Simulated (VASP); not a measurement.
## Which magnetic order does CrCuO2 take?

Is CrCuO2 a ferromagnet or an antiferromagnet at this level? The start is a cell from a database of measured crystal structures.

Main program and level: VASP 6.6.1; PBE, DFT+U (Cr d 3.5 eV, Cu d 6 eV), spin-polarised, from parallel moments; plane waves and PAW (Cr_pv, Cu, O), in the first sound run; inputs show where later runs differ.

## Step 1: Set-up

It takes space group R-3m (No. 166, trigonal). Conventional cell: a = 2.973 Å, b = 2.973 Å, c = 17.100 Å, α = 90.00°, β = 90.00°, γ = 120.00°. Cr has 6 O at 1.99 Å nearest. Cu has 2 O at 1.85 Å nearest. Nearest to O lie 1 Cu at 1.85 Å and 3 Cr at 1.99 Å. Farther neighbours and most contacts between anions are not listed.

## Step 2: Magnetic order, 4 atoms, start order ferro

Each run starts from other signs of the moments at the same geometry and cutoff; gentle mixing helps it keep them. Any wave vector in a name is a fraction of the reciprocal vectors of the first cell as typed.

Input file INCAR:

```
SYSTEM = CrCuO2
PREC = Accurate
ENCUT = 480
EDIFF = 1E-06
NELM = 150
ISMEAR = -1
SIGMA = 0.1
LREAL = .FALSE.
ALGO = Normal
GGA = PE
NBANDS = 26
ISPIN = 2
MAGMOM = 3 1 0 0
LDAU = .TRUE.
LDAUTYPE = 2
LDAUL = 2 2 -1
LDAUU = 3.5 6 0
LDAUJ = 0 0 0
LDAUPRINT = 1
LASPH = .TRUE.
LMAXMIX = 4
LORBIT = 11
LWAVE = .FALSE.
LCHARG = .TRUE.
KPAR = 4
AMIX = 0.2
BMIX = 1E-04
AMIX_MAG = 0.8
BMIX_MAG = 1E-04
```

Input file POSCAR:

```
CrCuO2
1.0
    1.4867000000      0.8583466452      5.7000000000
   -1.4867000000      0.8583466452      5.7000000000
    0.0000000000     -1.7166932904      5.7000000000
Cr Cu O
1 1 2
Direct
    0.5000000000      0.5000000000      0.5000000000
    0.0000000000      0.0000000000      0.0000000000
    0.1079200000      0.1079200000      0.1079200000
    0.8920800000      0.8920800000      0.8920800000
```

Input file KPOINTS:

```
Automatic mesh
0
Gamma
10 10 10
0 0 0
```

PAW data sets: Cr_pv, Cu and O (PBE family, release 64).

Started as:

```console
$ mpirun -np 4 vasp_std
```

Log:

```text
[banner, memory and clock lines left out]
running    4 mpi-ranks, on    1 nodes
 distrk:  each k-point on    1 cores,    4 groups
 distr:  one band on    1 cores,    1 groups

 POSCAR found type information on POSCAR CrCuO
 POSCAR found :  3 types and       4 ions
 LDA part: xc-table for (Slater+PW92), standard interpolation
 POSCAR, INCAR and KPOINTS ok, starting setup
 FFT: planning ... GRIDC
 FFT: planning ... GRID_SOFT
 FFT: planning ... GRID
 WAVECAR not read
 entering main loop
       N       E                     dE             d eps       ncg     rms          rms(c)
DAV:   1     0.355545513882E+03    0.35555E+03   -0.17831E+04 12656   0.174E+03
DAV:   2     0.782960018906E+01   -0.34772E+03   -0.32514E+03 12470   0.421E+02
DAV:   3    -0.274503634145E+02   -0.35280E+02   -0.34241E+02 14222   0.147E+02
DAV:   4    -0.285086873006E+02   -0.10583E+01   -0.10530E+01 14316   0.258E+01
DAV:   5    -0.285469641910E+02   -0.38277E-01   -0.38159E-01 17016   0.497E+00    0.238E+01
DAV:   6    -0.249771308737E+02    0.35698E+01   -0.15773E+01 17580   0.386E+01    0.139E+01
DAV:   7    -0.250512330747E+02   -0.74102E-01   -0.25972E+00 17996   0.238E+01    0.102E+01
DAV:   8    -0.250842820798E+02   -0.33049E-01   -0.38669E-01 17180   0.599E+00    0.759E+00
DAV:   9    -0.251286301352E+02   -0.44348E-01   -0.12067E-01 18196   0.435E+00    0.203E+00
DAV:  10    -0.251279454941E+02    0.68464E-03   -0.35604E-02 16138   0.275E+00    0.464E-01
DAV:  11    -0.251278572921E+02    0.88202E-04   -0.26638E-03 18144   0.126E+00    0.254E-01
DAV:  12    -0.251282889748E+02   -0.43168E-03   -0.19650E-03 19056   0.825E-01    0.112E-01
DAV:  13    -0.251282821845E+02    0.67903E-05   -0.30021E-04 17384   0.314E-01    0.735E-02
DAV:  14    -0.251283550807E+02   -0.72896E-04   -0.24246E-04 16708   0.161E-01    0.561E-02
DAV:  15    -0.251283615040E+02   -0.64233E-05   -0.24998E-05 17034   0.647E-02    0.143E-02
DAV:  16    -0.251283670502E+02   -0.55462E-05   -0.14168E-05 17560   0.610E-02    0.136E-02
DAV:  17    -0.251283671017E+02   -0.51537E-07   -0.99804E-07  7874   0.120E-02
   1 F= -.25128367E+02 E0= -.25128365E+02  d E =-.324947E-05  mag=     3.0000
```

Wall time 2.2 min (4 MPI ranks of Intel Xeon 6975P-C (Granite Rapids), shared host); peak memory 2.1 GiB.

Lines that name or quote the potential files are left out of all logs, and their timing lines are given in words.

Parts of OUTCAR (step 2):

```text
ion  position               nearest neighbor table
   1  0.500  0.500  0.500-   3 1.99   4 1.99   3 1.99   3 1.99   4 1.99   4 1.99
   2  0.000  0.000  0.000-   3 1.85   4 1.85
   3  0.108  0.108  0.108-   2 1.85   1 1.99   1 1.99   1 1.99
   4  0.892  0.892  0.892-   2 1.85   1 1.99   1 1.99   1 1.99

  LATTYP: Found a trigonal (rhomboedric) cell.
 ALAT       =     5.9529014651
 COS(alpha) =     0.8752561078

 Subroutine GETGRP returns: Found 12 space group operations
 (whereof 12 operations were pure point group operations)

The static configuration has the point symmetry D_3d.

 Found    116 irreducible k-points:

   k-points           NKPTS =    116   k-points in BZ     NKDIM =    116   number of bands    NBANDS=     26

   dimension x,y,z NGX =    48 NGY =   48 NGZ =   48
   dimension x,y,z NGXF=    96 NGYF=   96 NGZF=   96

   ENCUT  =  480.0 eV  35.28 Ry    5.94 a.u.  10.63 10.63 10.63*2*pi/ulx,y,z

   NELECT =      35.0000    total number of electrons

 k-points in reciprocal lattice and weights: Automatic mesh
   0.00000000  0.00000000  0.00000000       0.001
   0.10000000  0.00000000  0.00000000       0.006
   0.20000000  0.00000000  0.00000000       0.006
   0.30000000 -0.00000000  0.00000000       0.006
   0.40000000  0.00000000  0.00000000       0.006
   0.50000000 -0.00000000  0.00000000       0.003
   0.10000000  0.10000000  0.00000000       0.006
   0.20000000  0.10000000  0.00000000       0.012
   0.30000000  0.10000000  0.00000000       0.012
[...]
-0.40000000  0.50000000  0.40000000       0.006
   0.50000000  0.50000000  0.50000000       0.001

atom =   1  type =  1  l = 2

 onsite density matrix

spin component  1

  0.7175 -0.0000 -0.0000  0.3075  0.0000
 -0.0000  0.5479 -0.0000  0.0000  0.3075
 -0.0000 -0.0000  0.9491 -0.0000 -0.0000
  0.3075  0.0000 -0.0000  0.5479  0.0000
  0.0000  0.3075 -0.0000  0.0000  0.7175

spin component  2

  0.1217 -0.0000  0.0000 -0.0836  0.0000
 -0.0000  0.1510  0.0000  0.0000 -0.0836
  0.0000  0.0000  0.0416 -0.0000 -0.0000
 -0.0836  0.0000 -0.0000  0.1510  0.0000
  0.0000 -0.0836 -0.0000  0.0000  0.1217

 occupancies and eigenvectors

  o =  0.0416  v =  0.0000  0.0000  0.0000  0.0000  0.0000  0.0000  0.0000  1.0000 -0.0000  0.0000      0.0000  0.0000  0.0000  0.0000  0.0000  0.0000  0.0000  0.0000  0.0000  0.0000
  o =  0.0515  v =  0.0000  0.0000  0.0000  0.0000  0.0000  0.0000 -0.6431  0.0000 -0.0000 -0.7658      0.0000  0.0000  0.0000  0.0000  0.0000  0.0000  0.0000  0.0000  0.0000  0.0000
  o =  0.0515  v =  0.0000  0.0000  0.0000  0.0000  0.0000 -0.7658  0.0000  0.0000 -0.6431  0.0000      0.0000  0.0000  0.0000  0.0000  0.0000  0.0000  0.0000  0.0000  0.0000  0.0000
  o =  0.2212  v =  0.0000  0.0000  0.0000  0.0000  0.0000  0.0000 -0.7658 -0.0000  0.0000  0.6431      0.0000  0.0000  0.0000  0.0000  0.0000  0.0000  0.0000  0.0000  0.0000  0.0000
  o =  0.2212  v =  0.0000  0.0000  0.0000  0.0000  0.0000  0.6431  0.0000  0.0000 -0.7658  0.0000      0.0000  0.0000  0.0000  0.0000  0.0000  0.0000  0.0000  0.0000  0.0000  0.0000
  o =  0.3138  v = -0.0000 -0.7956  0.0000  0.0000  0.6059  0.0000  0.0000  0.0000  0.0000  0.0000      0.0000  0.0000  0.0000  0.0000  0.0000  0.0000  0.0000  0.0000  0.0000  0.0000
  o =  0.3138  v = -0.6059  0.0000 -0.0000  0.7956 -0.0000  0.0000  0.0000  0.0000  0.0000  0.0000      0.0000  0.0000  0.0000  0.0000  0.0000  0.0000  0.0000  0.0000  0.0000  0.0000
  o =  0.9491  v = -0.0000 -0.0000 -1.0000 -0.0000 -0.0000  0.0000  0.0000  0.0000  0.0000  0.0000      0.0000  0.0000  0.0000  0.0000  0.0000  0.0000  0.0000  0.0000  0.0000  0.0000
  o =  0.9517  v =  0.0000 -0.6059  0.0000  0.0000 -0.7956  0.0000  0.0000  0.0000  0.0000  0.0000      0.0000  0.0000  0.0000  0.0000  0.0000  0.0000  0.0000  0.0000  0.0000  0.0000
  o =  0.9517  v =  0.7956  0.0000 -0.0000  0.6059  0.0000  0.0000  0.0000  0.0000  0.0000  0.0000      0.0000  0.0000  0.0000  0.0000  0.0000  0.0000  0.0000  0.0000  0.0000  0.0000

atom =   2  type =  2  l = 2

 onsite density matrix

spin component  1

  0.9538 -0.0000  0.0000 -0.0007  0.0000
 -0.0000  0.9680  0.0000  0.0000 -0.0007
  0.0000  0.0000  0.8785  0.0000 -0.0000
 -0.0007  0.0000  0.0000  0.9680  0.0000
  0.0000 -0.0007 -0.0000  0.0000  0.9538

spin component  2

  0.9540  0.0000  0.0000 -0.0001  0.0000
  0.0000  0.9704  0.0000  0.0000 -0.0001
  0.0000  0.0000  0.8763  0.0000 -0.0000
 -0.0001  0.0000  0.0000  0.9704 -0.0000
  0.0000 -0.0001 -0.0000 -0.0000  0.9540

 occupancies and eigenvectors

  o =  0.8763  v =  0.0000  0.0000  0.0000  0.0000  0.0000 -0.0000  0.0000  1.0000  0.0000  0.0000      0.0000  0.0000  0.0000  0.0000  0.0000  0.0000  0.0000  0.0000  0.0000  0.0000
  o =  0.8785  v =  0.0000 -0.0000 -1.0000 -0.0000 -0.0000  0.0000  0.0000  0.0000  0.0000  0.0000      0.0000  0.0000  0.0000  0.0000  0.0000  0.0000  0.0000  0.0000  0.0000  0.0000
  o =  0.9537  v =  0.0000  0.0490 -0.0000  0.0000  0.9988  0.0000  0.0000  0.0000  0.0000  0.0000      0.0000  0.0000  0.0000  0.0000  0.0000  0.0000  0.0000  0.0000  0.0000  0.0000
  o =  0.9537  v = -0.9988  0.0000  0.0000 -0.0490  0.0000  0.0000  0.0000  0.0000  0.0000  0.0000      0.0000  0.0000  0.0000  0.0000  0.0000  0.0000  0.0000  0.0000  0.0000  0.0000
  o =  0.9540  v =  0.0000  0.0000  0.0000  0.0000  0.0000 -0.0001  0.0041 -0.0000 -0.0000  1.0000      0.0000  0.0000  0.0000  0.0000  0.0000  0.0000  0.0000  0.0000  0.0000  0.0000
  o =  0.9540  v =  0.0000  0.0000  0.0000  0.0000  0.0000 -1.0000 -0.0000  0.0000 -0.0041 -0.0001      0.0000  0.0000  0.0000  0.0000  0.0000  0.0000  0.0000  0.0000  0.0000  0.0000
  o =  0.9680  v =  0.0000  0.9988  0.0000 -0.0000 -0.0490  0.0000  0.0000  0.0000  0.0000  0.0000      0.0000  0.0000  0.0000  0.0000  0.0000  0.0000  0.0000  0.0000  0.0000  0.0000
  o =  0.9680  v =  0.0490  0.0000  0.0000 -0.9988  0.0000  0.0000  0.0000  0.0000  0.0000  0.0000      0.0000  0.0000  0.0000  0.0000  0.0000  0.0000  0.0000  0.0000  0.0000  0.0000
  o =  0.9704  v =  0.0000  0.0000  0.0000  0.0000  0.0000 -0.0000  1.0000  0.0000  0.0000 -0.0041      0.0000  0.0000  0.0000  0.0000  0.0000  0.0000  0.0000  0.0000  0.0000  0.0000
  o =  0.9704  v =  0.0000  0.0000  0.0000  0.0000  0.0000 -0.0041 -0.0000 -0.0000  1.0000  0.0000      0.0000  0.0000  0.0000  0.0000  0.0000  0.0000  0.0000  0.0000  0.0000  0.0000

 average (electrostatic) potential at core
       1 -70.9818       2 -63.3499       3 -69.9757       4 -69.9757

 E-fermi :   6.2586

 spin component 1
 k-point     1 :       0.0000    0.0000    0.0000
  band No.  band energies     occupation
    ...
     15       3.2991      1.00000
     16       3.2991      1.00000
     17       3.4330      1.00000
     18       3.4330      1.00000
     19       3.7849      1.00000
     20       7.9422      0.00000
     21       9.0520      0.00000
     22       9.0520      0.00000
     23      10.9166      0.00000
     24      12.7075      0.00000
    ...

 k-point     2 :       0.1000    0.0000    0.0000
  band No.  band energies     occupation
    ...
     15       2.8054      1.00000
     16       2.9629      1.00000
     17       3.7171      1.00000
     18       3.8521      1.00000
     19       3.9089      1.00000
     20       8.1061      0.00000
     21       8.7866      0.00000
     22       9.0081      0.00000
     23      10.9164      0.00000
     24      13.1613      0.00000
    ...

 k-point     3 :       0.2000    0.0000    0.0000
  band No.  band energies     occupation
    ...
     15       2.7311      1.00000
     16       3.0916      1.00000
     17       3.8572      1.00000
     18       4.0198      1.00000
     19       4.2424      1.00000
     20       8.1781      0.00000
     21       8.6335      0.00000
     22       8.9215      0.00000
     23      10.9161      0.00000
     24      14.1117      0.00000
    ...

 k-point     4 :       0.3000   -0.0000    0.0000
  band No.  band energies     occupation
    ...
     15       2.9967      1.00000
     16       3.3274      1.00000
     17       4.0347      1.00000
     18       4.1459      1.00000
     19       4.2757      1.00000
     20       8.1448      0.00000
     21       8.8437      0.00000
     22       8.8657      0.00000
     23      10.9158      0.00000
     24      14.6107      0.00000
    ...

 k-point     5 :       0.4000    0.0000    0.0000
  band No.  band energies     occupation
    ...
     15       3.1799      1.00000
     16       3.4164      1.00000
     17       4.0209      1.00000
     18       4.0213      1.00000
     19       4.5593      1.00000
     20       8.3381      0.00000
     21       8.8572      0.00000
     22       9.0396      0.00000
     23      10.9158      0.00000
     24      12.7281      0.00000
    ...

 k-point     6 :       0.5000   -0.0000    0.0000
  band No.  band energies     occupation
    ...
     15       3.3708      1.00000
     16       3.5549      1.00000
     17       3.6298      1.00000
     18       3.9999      1.00000
     19       4.8156      1.00000
     20       8.4637      0.00000
     21       8.8613      0.00000
     22       9.1713      0.00000
     23      10.9163      0.00000
     24      11.8590      0.00000
    ...

  Total        2.5278691      2.5278691      1.4195731     -0.0000000      0.0000000      0.0000000
  in kB       92.8010738     92.8010738     52.1142136     -0.0000000      0.0000000      0.0000000
  external PRESSURE =      79.2387871 kB  Pullay stress =       0.0000000 kB

  energy-cutoff  :      480.00
  volume of cell :       43.64
      direct lattice vectors                 reciprocal lattice vectors
     1.486700000  0.858346645  5.700000000     0.336315329  0.194171746  0.058479532
    -1.486700000  0.858346645  5.700000000    -0.336315329  0.194171746  0.058479532
     0.000000000 -1.716693290  5.700000000     0.000000000 -0.388343492  0.058479532

 POSITION                                       TOTAL-FORCE (eV/Angst)
 -----------------------------------------------------------------------------------
      0.00000      0.00000      8.55000        -0.000000      0.000000      0.000000
      0.00000      0.00000      0.00000         0.000000      0.000000      0.000000
      0.00000      0.00000      1.84543        -0.000000      0.000000     -0.489563
      0.00000      0.00000     15.25457        -0.000000     -0.000000      0.489563
 -----------------------------------------------------------------------------------
    total drift:                                0.000000      0.000000     -0.000000

  FREE ENERGIE OF THE ION-ELECTRON SYSTEM (eV)
  ---------------------------------------------------
  free  energy   TOTEN  =       -25.1283671017 eV

  energy  without entropy=      -25.1283638522  energy(sigma->0) =      -25.12836548

 total charge
# of ion       s       p       d       tot
------------------------------------------
    1        0.306   6.359   4.035  10.700
    2        0.402   0.296   9.423  10.121
    3        1.556   3.521   0.000   5.077
    4        1.556   3.521   0.000   5.077
--------------------------------------------------
tot          3.821  13.697  13.458  30.976

 magnetization (x)
# of ion       s       p       d       tot
------------------------------------------
    1        0.030   0.029   2.887   2.946
    2        0.013   0.006  -0.003   0.016
    3       -0.003  -0.025   0.000  -0.028
    4       -0.003  -0.025   0.000  -0.028
--------------------------------------------------
tot          0.038  -0.016   2.884   2.906

[... 6 further parts left out ...]
```

The magnetic state follows from one typed start and may not be the lowest. The gap is read on the k-mesh alone, so it is an upper bound where the band edges lie off the mesh.

Numbers from this step:

```yaml
electronic_cycles: 17
electrons: 35
free_energy_toten: -25.13 eV
fermi_energy: 6.259 eV
moment_of_the_cell_from_the_last_line_of_the_log: 3 μB
metallic: no
gap_on_the_k_mesh: 2.119 eV
least_direct_gap_on_the_k_mesh: 2.752 eV
```

Spin moment in the PAW sphere by atom:

| atom | spin moment in the PAW sphere (μB) |
| --- | --- |
| Cr1 | 2.95 |
| Cu2 | 0.02 |
| O3 | -0.03 |
| O4 | -0.03 |

Force by atom:

| atom | x (eV/Å) | y (eV/Å) | z (eV/Å) | size |
| --- | --- | --- | --- | --- |
| Cr1 | 0.000 | 0.000 | 0.000 | 0.000 |
| Cu2 | 0.000 | 0.000 | 0.000 | 0.000 |
| O3 | 0.000 | 0.000 | -0.490 | 0.490 |
| O4 | 0.000 | 0.000 | 0.490 | 0.490 |

Spin density in the ac plane of the conventional cell at fractional y = 0.000, with atoms of Cr and Cu and O within 0.2 Å of it.

Values in e/Å³, 24 rows by 14 columns, each cell a mean:
```
0.0 0.0 0.0 0.0 0.0 0.0 0.0 0.0 0.0 0.0 0.0 0.0 0.0 0.0
0.0 0.0 0.0 0.0 0.0 0.0 0.0 0.0 0.0 0.0 0.0 0.0 0.0 0.0
0.0 0.0 0.0 0.0 0.0 0.0 0.0 0.0 0.0 0.0 0.0 0.0 0.0 0.0
0.0 0.0 0.0 0.0 0.1 0.1 0.2 0.2 0.2 0.1 0.1 0.0 0.0 0.0
0.0 0.0 0.0 0.0 0.1 0.1 0.1 0.1 0.1 0.1 0.1 0.0 0.0 0.0
0.0 0.0 0.0 0.0 0.0 0.0 0.0 0.0 0.0 0.0 0.0 0.0 0.0 0.0
0.0 0.0 0.0 0.0 0.0 0.0 0.0 0.0 0.0 0.0 0.0 0.0 0.0 0.0
0.0 0.0 0.0 0.0 0.0 0.0 0.0 0.0 0.0 0.0 0.0 0.0 0.0 0.0
0.0 0.0 0.0 0.0 0.0 0.0 0.0 0.0 0.0 0.0 0.0 0.0 0.0 0.0
0.0 0.0 0.0 0.0 0.0 0.0 0.0 0.0 0.0 0.0 0.0 0.0 0.0 0.0
0.3 0.2 0.1 0.1 0.0 0.0 0.0 0.0 0.0 0.0 0.0 0.1 0.1 0.3
2.9 2.2 1.2 0.5 0.2 0.1 0.0 0.0 0.0 0.1 0.2 0.6 1.4 2.4
2.1 1.6 0.8 0.3 0.1 0.0 0.0 0.0 0.0 0.1 0.2 0.4 1.0 1.7
0.1 0.1 0.1 0.0 0.0 0.0 0.0 0.0 0.0 0.0 0.0 0.0 0.1 0.1
0.0 0.0 0.0 0.0 0.0 0.0 0.0 0.0 0.0 0.0 0.0 0.0 0.0 0.0
0.0 0.0 0.0 0.0 0.0 0.0 0.0 0.0 0.0 0.0 0.0 0.0 0.0 0.0
0.0 0.0 0.0 0.0 0.0 0.0 0.0 0.0 0.0 0.0 0.0 0.0 0.0 0.0
0.0 0.0 0.0 0.0 0.0 0.0 0.0 0.0 0.0 0.0 0.0 0.0 0.0 0.0
0.0 0.0 0.0 0.0 0.0 0.0 0.0 0.0 0.0 0.0 0.0 0.0 0.0 0.0
0.0 0.0 0.0 0.0 0.1 0.1 0.1 0.1 0.1 0.1 0.1 0.0 0.0 0.0
0.0 0.0 0.0 0.0 0.0 0.1 0.2 0.2 0.1 0.1 0.0 0.0 0.0 0.0
0.0 0.0 0.0 0.0 0.0 0.0 0.0 0.0 0.0 0.0 0.0 0.0 0.0 0.0
0.0 0.0 0.0 0.0 0.0 0.0 0.0 0.0 0.0 0.0 0.0 0.0 0.0 0.0
0.0 0.0 0.0 0.0 0.0 0.0 0.0 0.0 0.0 0.0 0.0 0.0 0.0 0.0
```
Columns run along a (3.0 Å), rows up along c (17.1 Å), edges of the conventional cell, whose origin can differ from the input's. Atoms in or near the plane, at fractional coordinates: Cr at (0.00, 0.50), Cu at (0.00, 0.00), O at (0.00, 0.11), O at (0.00, 0.89).

Valence density in the ac plane of the conventional cell at fractional y = 0.000, with atoms of Cr and Cu and O within 0.2 Å of it. It is the smooth field of the valence electrons, not physical close to the nuclei.

Values in e/Å³, 24 rows by 14 columns, each cell a mean:
```
 7  6  3  1  0  0  0  0  0  0  0  1  4  6
 2  2  1  1  0  0  0  0  0  0  0  1  1  2
 7  6  3  1  1  0  0  0  0  0  1  2  4  6
 2  1  1  1  0  0  0  1  0  0  0  1  1  1
 0  0  0  0  0  0  1  1  1  0  0  0  0  0
 0  0  0  0  0  0  0  1  0  0  0  0  0  0
 0  0  0  0  0  0  0  0  0  0  0  0  0  0
 0  0  0  0  0  0  0  0  0  0  0  0  0  0
 0  0  0  0  0  0  0  0  0  0  0  0  0  0
 0  0  0  0  0  0  0  0  0  0  0  0  0  0
 1  1  0  0  0  0  0  1  0  0  0  0  0  1
 9  8  5  2  1  0  0  0  0  0  1  2  5  8
 7  6  3  1  0  0  0  0  0  0  1  2  4  6
 0  0  0  0  0  0  0  0  0  0  0  0  0  0
 0  0  0  0  0  0  0  0  0  0  0  0  0  0
 0  0  0  0  0  0  0  0  0  0  0  0  0  0
 0  0  0  0  0  0  0  0  0  0  0  0  0  0
 0  0  0  0  0  0  0  0  0  0  0  0  0  0
 0  0  0  0  0  0  1  1  1  0  0  0  0  0
 0  0  0  0  0  0  1  1  1  0  0  0  0  0
 3  2  1  1  0  0  0  0  0  0  0  1  2  2
 6  5  3  1  0  0  0  0  0  0  1  2  3  6
 1  1  1  0  0  0  0  0  0  0  0  0  1  1
11  9  5  1  0  0  0  0  0  0  1  2  5  9
```
Columns run along a (3.0 Å), rows up along c (17.1 Å), edges of the conventional cell, whose origin can differ from the input's. Atoms in or near the plane, at fractional coordinates: Cr at (0.00, 0.50), Cu at (0.00, 0.00), O at (0.00, 0.11), O at (0.00, 0.89).

The largest moment at the end is 2.95 μB, and the moments of the cell sum to 3.00 μB.

[end of part 1 of 3]

[Lines on the potential files, build, host, timing and source positions are cut from VASP's logs without a mark.]

[Logs are printed without paths, hosts, clocks, repeated set-up lines and the standing remarks that a program may print on its own settings, such as how far it seeks lower states.]

[Hosts, paths, dates, database ids (printed as entryN), source tags and the programs' standing remarks are cut or masked in the printed files.]

[Runs that stopped without an error message from VASP are left out.]

[In band tables of VASP the shares of atoms and orbitals are scaled to a sum of 1 inside the atoms' spheres.]
